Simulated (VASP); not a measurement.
# CaC2 (strained database structure), PBE single-point calculation: the unnamed code's output and VASP's

```yaml
crystal:
  lattice:
    - [3.58341, -1.91263, -0.00010]
    - [3.58341, 1.91263, -0.00010]
    - [-2.16716, 0.00000, 6.97106]
  atoms:
    - { symbol: Ca, position: [0.79742, 0.79742, 0.75370] }
    - { symbol: Ca, position: [0.20258, 0.20258, 0.24630] }
    - { symbol: C, position: [0.08021, 0.08021, 0.56401] }
    - { symbol: C, position: [0.91979, 0.91979, 0.43599] }
    - { symbol: C, position: [0.45011, 0.45011, 0.05715] }
    - { symbol: C, position: [0.54989, 0.54989, 0.94285] }
```

The unnamed code printed

```
SCF 1 converged in 6 iterations: F = -4637.444091 eV  dr2 = 3.15e-8
  greatest PAW one-centre occupation: 0.995 electrons in one spin orbital (limit 2), on the Ca atom at site 1 (counted from 0), in its partial waves of l = 0
NSCF: frozen V_eff on 11 k-points
SCF converged after 6 iterations
Free energy (F): -4637.444091 eV
Harris-Foulkes:  -4637.444091 eV  (|F-HF|=1.41e-8)
Internal energy: -4637.444091 eV  (E = F + TS)
E sigma→0 (E₀):  -4637.444091 eV
Fermi energy:    5.546699 eV
--- Per-component energies (eV) ---
  E_band       = -302.531839
  E_kinetic    = 904.283808
  E_local      = -1929.209455  (includes V_loc(G=0)·N_el)
  E_nonlocal   = 239.809688
  E_hartree    = 607.083450
  E_xc         = -464.976506
  E_vxc        = -577.674231  (∫ρ·V_xc dr)
  E_paw        = -2112.266430  (= ΣΔE_a)
  E_vpaw       = -153.908637  (= ΣTr[D̂ρ^β])
  E_aug_tail   = 0.000014  (compensation charges beyond the density's cutoff)
  E_ewald      = -1882.168659
  E_smearing   = -0.000000  (= −TS)
  E_closure    = -0.000000  (closes the sum)
  Σ components = -4637.444091   (vs F -4637.444091, Δ=0.00e0)
--- Forces (eV/Å), atoms counted from 1 ---
  atom   1  Ca    -0.02986264     0.00000000    -0.00528683
  atom   2  Ca     0.02986264     0.00000000     0.00528683
  atom   3  C      0.44366626    -0.00000000     0.45687769
  atom   4  C     -0.44366626     0.00000000    -0.45687769
  atom   5  C     -0.49349987     0.00000000     0.41706178
  atom   6  C      0.49349987    -0.00000000    -0.41706178
  max |Σ_I F_I| component: 1.11e-16 eV/Å
--- Stress (GPa, compression-positive) ---
        2.737472       0.000000       0.139572
        0.000000       0.926718      -0.000000
        0.139567      -0.000000       3.061008
  P = ⅓ Tr σ = 2.2417 GPa (22.417 kbar)
--- Band table (eV; the first three rows and the last of 78) ---
  k-point 0: bands = ["-33.9849", "-33.9766", "-15.1501", "-15.0093", "-14.9541", "-14.9426", "-14.9393", "-14.9365", "-7.8983", "-7.4712", "0.3554", "2.1285", "2.4838", "3.2910", "3.5673", "3.6189", "3.9199", "4.0965", "7.5596", "8.4433", "9.2786", "9.3189", "10.0229"]
  k-point 1: bands = ["-33.9837", "-33.9778", "-15.1297", "-15.0290", "-14.9524", "-14.9443", "-14.9429", "-14.9348", "-7.8480", "-7.5249", "0.5384", "1.7050", "2.6120", "3.2712", "3.3691", "3.8653", "3.9702", "4.1298", "7.7332", "8.7039", "8.9589", "9.3203", "9.9190"]
  k-point 2: bands = ["-33.9811", "-33.9804", "-15.0871", "-15.0712", "-14.9515", "-14.9455", "-14.9454", "-14.9335", "-7.7698", "-7.6064", "0.9856", "1.0973", "2.8378", "2.9276", "3.4980", "3.7956", "4.1483", "4.1729", "8.0806", "8.4553", "9.1742", "9.2023", "9.8880"]
  k-point 77: bands = ["-33.9764", "-33.9717", "-15.1278", "-15.0850", "-15.0168", "-15.0015", "-14.9593", "-14.9584", "-7.5971", "-7.4367", "0.6102", "0.6830", "2.4286", "2.5270", "3.2149", "3.5170", "4.2817", "4.4097", "9.0560", "9.5476", "9.9279", "10.6943", "10.7113"]
```

Datasets and cutoffs are each program's own. VASP's cell holds 36 valence electrons and the unnamed code's 36. The unnamed code's stress includes a Pulay correction; VASP's doesn't.

Q: What does VASP give for the same cell and level of theory?

A: gap between bands v and c 2.16 eV; least direct gap 2.67 eV; pressure 2.6 GPa; largest force 0.76 eV/Å.

From OUTCAR

```
k-points           NKPTS =     78   k-points in BZ     NKDIM =     78   number of bands    NBANDS=     27

   NELECT =      36.0000    total number of electrons

   dimension x,y,z NGX =    30 NGY =   30 NGZ =   54
   dimension x,y,z NGXF=    60 NGYF=   60 NGZF=  108

  energy-cutoff  :      520.00
  volume of cell :       95.55
      direct lattice vectors                 reciprocal lattice vectors
     3.583407478 -1.912633135 -0.000096916     0.139533170 -0.261419710  0.043378071
     3.583407478  1.912633135 -0.000096916     0.139533170  0.261419710  0.043378071
    -2.167164000  0.000000000  6.971062892     0.000003880  0.000000000  0.143451354

 k-points in reciprocal lattice and weights: KPOINTS created by Atomic Simulation Env
   0.00000000  0.00000000  0.00000000       0.004
   0.12500000  0.00000000  0.00000000       0.016
   0.25000000  0.00000000  0.00000000       0.016
   0.37500000  0.00000000 -0.00000000       0.016
   0.50000000  0.00000000  0.00000000       0.008
   0.12500000  0.12500000  0.00000000       0.008
   0.25000000  0.12500000  0.00000000       0.016
   0.37500000  0.12500000  0.00000000       0.016
   ...

 E-fermi :   1.5328

 k-point     1 :       0.0000    0.0000    0.0000
  band No.  band energies     occupation
      1     -37.4386      2.00000
      2     -37.4302      2.00000
      3     -18.6070      2.00000
      4     -18.4653      2.00000
      5     -18.4085      2.00000
      6     -18.3974      2.00000
      7     -18.3934      2.00000
      8     -18.3913      2.00000
      9     -11.3913      2.00000
     10     -10.9631      2.00000
     11      -3.1126      2.00000
     12      -1.3344      2.00000
     13      -0.9887      2.00000
     14      -0.1850      2.00000
     15       0.0948      2.00000
     16       0.1466      2.00000
     17       0.4536      2.00000
     18       0.6228      2.00000
     19       4.0881      0.00000
     20       4.9741      0.00000
     21       5.8098      0.00000
     22       5.8550      0.00000
     23       6.5540      0.00000
     24       7.2553      0.00000
     25       7.6700      0.00000
     26       7.8574      0.00000
     27       8.0083      0.00000

 k-point     2 :       0.1250    0.0000    0.0000
  band No.  band energies     occupation
      1     -37.4368      2.00000
      2     -37.4290      2.00000
      3     -18.5955      2.00000
      4     -18.4673      2.00000
      5     -18.4205      2.00000
      6     -18.4155      2.00000
      7     -18.4096      2.00000
      8     -18.3970      2.00000
      9     -11.3353      2.00000
     10     -10.9646      2.00000
     11      -2.9826      2.00000
     12      -1.4692      2.00000
     13      -1.1417      2.00000
     14      -0.2755      2.00000
     15       0.0448      2.00000
     16       0.0976      2.00000
     17       0.4704      2.00000
     18       0.5860      2.00000
     19       4.2450      0.00000
     20       5.0633      0.00000
     21       5.7598      0.00000
     22       5.8091      0.00000
     23       6.7567      0.00000
     24       7.4156      0.00000
     25       7.6963      0.00000
     26       7.7298      0.00000
     27       8.3070      0.00000

 k-point     3 :       0.2500    0.0000    0.0000
  band No.  band energies     occupation
      1     -37.4323      2.00000
      2     -37.4261      2.00000
      3     -18.5671      2.00000
      4     -18.4851      2.00000
      5     -18.4686      2.00000
      6     -18.4592      2.00000
      7     -18.4194      2.00000
      8     -18.4067      2.00000
      9     -11.2096      2.00000
     10     -10.9571      2.00000
     11      -2.6984      2.00000
     12      -1.7705      2.00000
     13      -1.3810      2.00000
     14      -0.5340      2.00000
     15      -0.1021      2.00000
     16      -0.0241      2.00000
     17       0.4558      2.00000
     18       0.6169      2.00000
     19       4.2971      0.00000
     20       5.0719      0.00000
     21       5.8323      0.00000
     22       5.9821      0.00000
     23       7.2996      0.00000
     24       7.4515      0.00000
     25       7.7976      0.00000
     26       8.1454      0.00000
     27       8.6863      0.00000

 ...

  Total        1.9092880      0.6539498      2.0709607      0.0000000      0.0000000      0.0718418
  in kB       32.0131787     10.9648270     34.7239579      0.0000000      0.0000000      1.2045765
  external PRESSURE =      25.9006545 kB  Pullay stress =       0.0000000 kB

 POSITION                                       TOTAL-FORCE (eV/Angst)
 -----------------------------------------------------------------------------------
      4.08155      0.00000      5.25395        -0.027394      0.000000     -0.005191
      0.91810      0.00000      1.71692         0.027394      0.000000      0.005191
     -0.64748      0.00000      3.93172         0.521715      0.000000      0.537109
      5.64713      0.00000      3.03915        -0.521715      0.000000     -0.537109
      3.10202      0.00000      0.39833        -0.581871      0.000000      0.488321
      1.89763      0.00000      6.57254         0.581871      0.000000     -0.488321
 -----------------------------------------------------------------------------------
    total drift:                               -0.000000      0.000000     -0.000000

  FREE ENERGIE OF THE ION-ELECTRON SYSTEM (eV)
  ---------------------------------------------------
  free  energy   TOTEN  =       -40.6763771450 eV

  energy  without entropy=      -40.6763771450  energy(sigma->0) =      -40.67637715
```

Run time: the PBE single point behind this (6 atoms in its input) took 4 min (wall time) on one MPI rank of Intel Xeon Platinum 8488C. The command was `mpirun -np 1 vasp_std`. The host was shared with other jobs, which can slow a run.
